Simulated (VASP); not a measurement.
# YAu (Pm-3m) in VASP: further runs

Runs on YAu. Level: PBEsol. Tasks: relaxation of cell and atoms.

All numbers are computed with VASP 6.6.1; they aren't measurements. Logs are shortened: lines on timing, memory, paths and dates and some standing lists are left out, and cuts for length are marked.

## 1. The cell of the first run

Symmetry: Pm-3m, No. 221, cubic system. Conventional cell: a = 3.559 Å, b = 3.559 Å, c = 3.559 Å, α = 90.00°, β = 90.00°, γ = 90.00°. Y (site symmetry m-3m) has 8 Au at 3.08 Å and 6 Y at 3.56 Å within 4.1 Å. Au (site symmetry m-3m) has 8 Y at 3.08 Å and 6 Au at 3.56 Å within 4.1 Å.

## 2. Relaxation of cell and atoms, PBEsol, target pressure 20 GPa, at which the enthalpy is minimised

INCAR

```
SYSTEM = YAu
  ALGO = Normal
  EDIFF = 1E-6
  EDIFFG = -0.02
  ENCUT = 600
  GGA = PS
  IBRION = 2
  ISIF = 3
  ISMEAR = 1
  LASPH = .True.
  LCHARG = .False.
  LREAL = .False.
  LWAVE = .False.
  NELM = 60
  NSW = 80
  PREC = Accurate
  PSTRESS = 200.0
  SIGMA = 0.1
```

KPOINTS

```
k-points
0
Gamma
  7 7 7
  0 0 0
```

POSCAR

```
YAu
1.0
    3.5590000000      0.0000000000      0.0000000000
    0.0000000000      3.5590000000      0.0000000000
    0.0000000000      0.0000000000      3.5590000000
Y Au
1 1
Direct
    0.5000000000      0.5000000000      0.5000000000
    0.0000000000      0.0000000000      0.0000000000
```

Potentials or basis: VASP PAW PBE potentials, release 64 (Y_sv, Au).

Started as:

```sh
$ cat potpaw_PBE.64/Y_sv/POTCAR potpaw_PBE.64/Au/POTCAR > POTCAR
$ mpirun -np 1 vasp_std > vasp.out
```

OUTCAR:

```text
SYSTEM = YAu
   EDIFF = 1E-6
   EDIFFG = -0.02
   ENCUT = 600
   GGA = PS
   IBRION = 2
   ISIF = 3
   ISMEAR = 1
   LASPH = .True.
   LREAL = .False.
   NELM = 60
   NSW = 80
   PREC = Accurate
   PSTRESS = 200.0

 ion  position               nearest neighbor table
   1  0.500  0.500  0.500-   2 3.08   2 3.08   2 3.08   2 3.08   2 3.08   2 3.08   2 3.08   2 3.08

   2  0.000  0.000  0.000-   1 3.08   1 3.08   1 3.08   1 3.08   1 3.08   1 3.08   1 3.08   1 3.08

  LATTYP: Found a simple cubic cell.
 ALAT       =     3.5590000000

  Lattice vectors:

 A1 = (   3.5590000000,   0.0000000000,   0.0000000000)
 A2 = (   0.0000000000,   3.5590000000,   0.0000000000)
 A3 = (   0.0000000000,   0.0000000000,   3.5590000000)

Analysis of symmetry for initial positions (statically):
=====================================================================
 Subroutine PRICEL returns:
 Original cell was already a primitive cell.

 Routine SETGRP: Setting up the symmetry group for a
 simple cubic supercell.

 Subroutine GETGRP returns: Found 48 space group operations
 (whereof 48 operations were pure point group operations)
 out of a pool of 48 trial point group operations.

The static configuration has the point symmetry O_h .

Analysis of symmetry for dynamics (positions and initial velocities):
=====================================================================
 Subroutine PRICEL returns:
 Original cell was already a primitive cell.

 Routine SETGRP: Setting up the symmetry group for a
 simple cubic supercell.

 Subroutine GETGRP returns: Found 48 space group operations
 (whereof 48 operations were pure point group operations)
 out of a pool of 48 trial point group operations.

The dynamic configuration has the point symmetry O_h .

 Subroutine INISYM returns: Found 48 space group operations
 (whereof 48 operations are pure point group operations),
 and found     1 'primitive' translations

----------------------------------------------------------------------------------------

                                     Primitive cell

  volume of cell :      45.0800

  direct lattice vectors                    reciprocal lattice vectors
     3.559000000  0.000000000  0.000000000     0.280977803  0.000000000  0.000000000
     0.000000000  3.559000000  0.000000000     0.000000000  0.280977803  0.000000000
     0.000000000  0.000000000  3.559000000     0.000000000  0.000000000  0.280977803

  length of vectors
     3.559000000  3.559000000  3.559000000     0.280977803  0.280977803  0.280977803

  position of ions in fractional coordinates (direct lattice)
     0.500000000  0.500000000  0.500000000
     0.000000000  0.000000000  0.000000000

  ion indices of the primitive-cell ions
   primitive index   ion index
                 1           1
                 2           2

----------------------------------------------------------------------------------------

 KPOINTS: k-points

Automatic generation of k-mesh.
 Grid dimensions read from file:
 generate k-points for:    7    7    7

 Generating k-lattice:

  Cartesian coordinates                     Fractional coordinates (reciprocal lattice)
     0.040139686  0.000000000  0.000000000     0.142857143  0.000000000  0.000000000
     0.000000000  0.040139686  0.000000000     0.000000000  0.142857143  0.000000000
     0.000000000  0.000000000  0.040139686     0.000000000  0.000000000  0.142857143

  Length of vectors
     0.040139686  0.040139686  0.040139686

  Shift w.r.t. Gamma in fractional coordinates (k-lattice)
     0.000000000  0.000000000  0.000000000

 Subroutine IBZKPT returns following result:
 ===========================================

 Found     20 irreducible k-points:

 Following reciprocal coordinates:
            Coordinates               Weight
  0.000000  0.000000  0.000000      1.000000
  0.142857  0.000000  0.000000      6.000000
  0.285714  0.000000  0.000000      6.000000
  0.428571  0.000000  0.000000      6.000000
  0.142857  0.142857  0.000000     12.000000
  0.285714  0.142857  0.000000     24.000000
[... 12 lines left out ...]
  0.428571  0.428571  0.285714     24.000000
  0.428571  0.428571  0.428571      8.000000
   k-points           NKPTS =     20   k-points in BZ     NKDIM =     20   number of bands    NBANDS=     15
   number of dos      NEDOS =    301   number of ions     NIONS =      2
   total plane-waves  NPLWV =  21952
   dimension x,y,z NGX =    28 NGY =   28 NGZ =   28
   dimension x,y,z NGXF=    56 NGYF=   56 NGZF=   56
   ions per type =               1   1
   NGX,Y,Z   is equivalent  to a cutoff of  13.08, 13.08, 13.08 a.u.
   NGXF,Y,Z  is equivalent  to a cutoff of  26.16, 26.16, 26.16 a.u.
 SYSTEM =  YAu
   PREC   = accura    normal or accurate (medium, high low for compatibility)
   ISTART =      0    job   : 0-new  1-cont  2-samecut
   ICHARG =      2    charge: 1-file 2-atom 10-const
   ISPIN  =      1    spin polarized calculation?
   LNONCOLLINEAR =      F non collinear calculations
   LSORBIT =      F    spin-orbit coupling
   LASPH  =      T    aspherical Exc in radial PAW
   ENCUT  =  600.0 eV  44.10 Ry    6.64 a.u.   7.11  7.11  7.11*2*pi/ulx,y,z
   NELM   =     60;   NELMIN=  2; NELMDL= -5     # of ELM steps
   EDIFF  = 0.1E-05   stopping-criterion for ELM
   LREAL  =      F    real-space projection
   EDIFFG = -.2E-01   stopping-criterion for IOM
   NSW    =     80    number of steps for IOM
   IBRION =      2    ionic relax: 0-MD 1-quasi-New 2-CG
   NFREE  =      1    steps in history (QN), initial steepest desc. (CG)
   ISIF   =      3    stress and relaxation
   ISYM   =      2    0-nonsym 1-usesym 2-fastsym
   POTIM  = 0.5000    time-step for ionic-motion
   TEBEG  =    0.0;   TEEND  =   0.0 temperature during run
   PSTRESS=  200.0 pullay stress
   NELECT =      22.0000    total number of electrons
   NUPDOWN=      -1.0000    fix difference up-down
   EMIN   =  10.00;   EMAX   =-10.00  energy-range for DOS
   EFERMI =   0.00;   METHOD = LEGACY
   ISMEAR =     1;   SIGMA  =   0.10  broadening in eV -4-tet -1-fermi 0-gaus
   EFERMI_NEDOS =   21; number of points for ismear=-14 and -15
   IALGO  =     38    algorithm
   IMIX   =      4    mixing-type and parameters
     AMIX     =   0.40;   BMIX     =  1.00
     AMIX_MAG =   1.60;   BMIX_MAG =  1.00
  volume/ion in A,a.u.               =      22.54       152.11
  Fermi-wavevector in a.u.,A,eV,Ry     =   1.288905  2.435678 22.603050  1.661277
  Thomas-Fermi vector in A             =   2.420831
   LORBIT       =      0    0 simple, 1 ext, 2 COOP (PROOUT), +10 PAW based schemes
   GGA     = PS    functional components
   LHFCALC =     F    Hartree Fock is set to
   AEXX    =    0.0000 exact exchange contribution
   IVDW    =     0    specifies the selected vdW correction
   LEPSILON=     F    determine dielectric tensor
   LRPA    =     F    only Hartree local field effects (RPA)
 conjugate gradient relaxation of ions
 non-spin polarized calculation
 Methfessel and Paxton  Order N= 1 SIGMA  =   0.10
  energy-cutoff  :      600.00
  volume of cell :       45.08
 maximum number of plane-waves:      1514
   NGX = 15   NGY = 15   NGZ = 15

--------------------------------------- Ionic step        1  -------------------------------------------

 number of electron      22.0000001 magnetization

 Free energy of the ion-electron system (eV)
  ---------------------------------------------------
  ext. energy  EPLUGINS =         0.00000000
  ---------------------------------------------------
  free energy    TOTEN  =       -12.44745604 eV

  energy without entropy =      -12.45060566  energy(sigma->0) =      -12.44850591

------------------------ aborting loop because EDIFF is reached ----------------------------------------

  FORCE on cell =-STRESS in cart. coord.  units (eV):
  Direction    XX          YY          ZZ          XY          YZ          ZX
  --------------------------------------------------------------------------------------
  -------------------------------------------------------------------------------------
  Total       -0.2321782     -0.2321782     -0.2321782     -0.0000000      0.0000000      0.0000000
  in kB       -8.2517866     -8.2517866     -8.2517866     -0.0000000      0.0000000      0.0000000
  external PRESSURE =    -208.2517866 kB  Pullay stress =     200.0000000 kB
[... 23 lines left out ...]
  enthalpy is  TOTEN    =        -6.8201131695 eV   P V=        5.6273428708

--------------------------------------- Ionic step        2  -------------------------------------------

 number of electron      22.0000003 magnetization

 E-fermi :  11.6033     XC(G=0): -13.6828

 val. band max:       11.5846729058   @ k =   0.4286   0.1429   0.1429
 cond. band min:      11.8797919087   @ k =   0.2857   0.2857   0.1429
 fundamental gap:      0.2951190029
 Fermi energy:        11.6032710621

 k-point     1 :       0.0000    0.0000    0.0000
  band No.  band energies     occupation
      1     -30.5970      2.00000
      2     -10.2388      2.00000
      3     -10.2388      2.00000
      4     -10.2388      2.00000
      5       1.6169      2.00000
      6       2.3155      2.00000
      7       2.3155      2.00000
      8       5.2494      2.00000
      9       5.2494      2.00000
     10       5.2494      2.00000
     11      12.7239     -0.00000
     12      12.7239     -0.00000
     13      18.6026      0.00000
     14      18.6026      0.00000
     15      18.6026      0.00000
[... 451 lines left out ...]
  enthalpy is  TOTEN    =        -7.3058920531 eV   P V=        4.8237239205

--------------------------------------- Ionic step        5  -------------------------------------------

 number of electron      22.0000003 magnetization

 Free energy of the ion-electron system (eV)
  ---------------------------------------------------
  ext. energy  EPLUGINS =         0.00000000
  ---------------------------------------------------
  free energy    TOTEN  =       -12.11453029 eV

  energy without entropy =      -12.11575878  energy(sigma->0) =      -12.11493979

 E-fermi :   7.8686     XC(G=0): -12.0230

 val. band max:        7.8429193279   @ k =   0.4286   0.4286   0.0000
 cond. band min:       7.9266588830   @ k =   0.2857   0.2857   0.1429
 fundamental gap:      0.0837395551
 Fermi energy:         7.8685582238

 k-point     1 :       0.0000    0.0000    0.0000
  band No.  band energies     occupation
      1     -34.7285      2.00000
      2     -14.5757      2.00000
      3     -14.5757      2.00000
      4     -14.5757      2.00000
      5      -0.6282      2.00000
      6       1.1410      2.00000
      7       1.1410      2.00000
      8       2.8303      2.00000
      9       2.8303      2.00000
     10       2.8303      2.00000
     11       8.8116     -0.00000
     12       8.8116     -0.00000
     13      13.1000      0.00000
     14      13.1000      0.00000
     15      13.1000      0.00000
[... 369 lines left out ...]
  FREE ENERGIE OF THE ION-ELECTRON SYSTEM (eV)
  ---------------------------------------------------
  free  energy   TOTEN  =       -12.1145302931 eV

  energy  without entropy=      -12.1157587752  energy(sigma->0) =      -12.11493979

  enthalpy is  TOTEN    =        -7.3060445764 eV   P V=        4.8084857167

 reached required accuracy - stopping structural energy minimisation
```

Wall time 69 s (1 thread of Intel Xeon Platinum 8488C (Sapphire Rapids), shared host); peak memory 0.19 GiB.

Results:

* Free energy: -12.1145 eV
* Relaxed volume: 19.26 Å³/atom
* Relaxed cell: a = 3.377 Å, b = 3.377 Å, c = 3.377 Å, α = 90.00°, β = 90.00°, γ = 90.00°
* Space group after relaxing (to 0.1 Å): Pm-3m (No. 221)
* Energy change on relaxing (the run minimises the enthalpy): +166.5 meV/atom
* Ionic steps: 5
* Pressure after relaxing: 20.1 GPa
* Band gap on the k mesh: zero (bands 11 and 12 overlap by 2.86 eV)

The path:
| step | energy change (eV) | largest force (eV/Å) | pressure (GPa) | volume (Å³) |
| --- | --- | --- | --- | --- |
| 1 | 0.0000 | 0.0000 | -0.83 | 45.08 |
| 2 | 3.7487 | 0.0000 | 109.79 | 28.54 |
| 3 | 0.2792 | 0.0000 | 18.06 | 38.97 |
| 4 | 0.3178 | 0.0000 | 19.52 | 38.64 |
| 5 | 0.3329 | 0.0000 | 20.07 | 38.52 |

Final structure:
```xyz
2
Lattice="3.3772 0.0000 0.0000 0.0000 3.3772 0.0000 0.0000 0.0000 3.3772" Properties=species:S:1:pos:R:3 pbc="T T T"
Y     1.6886    1.6886    1.6886
Au    0.0000    0.0000    0.0000
```

Caveat: the cell is relaxed towards a set pressure, so the run minimises the enthalpy, not the energy; the PAW data sets were made with another functional, which shifts forces and pressure a little; spin-orbit coupling is left out, which moves the levels of the heavy elements.

(Part 1 of 2 ends here.)
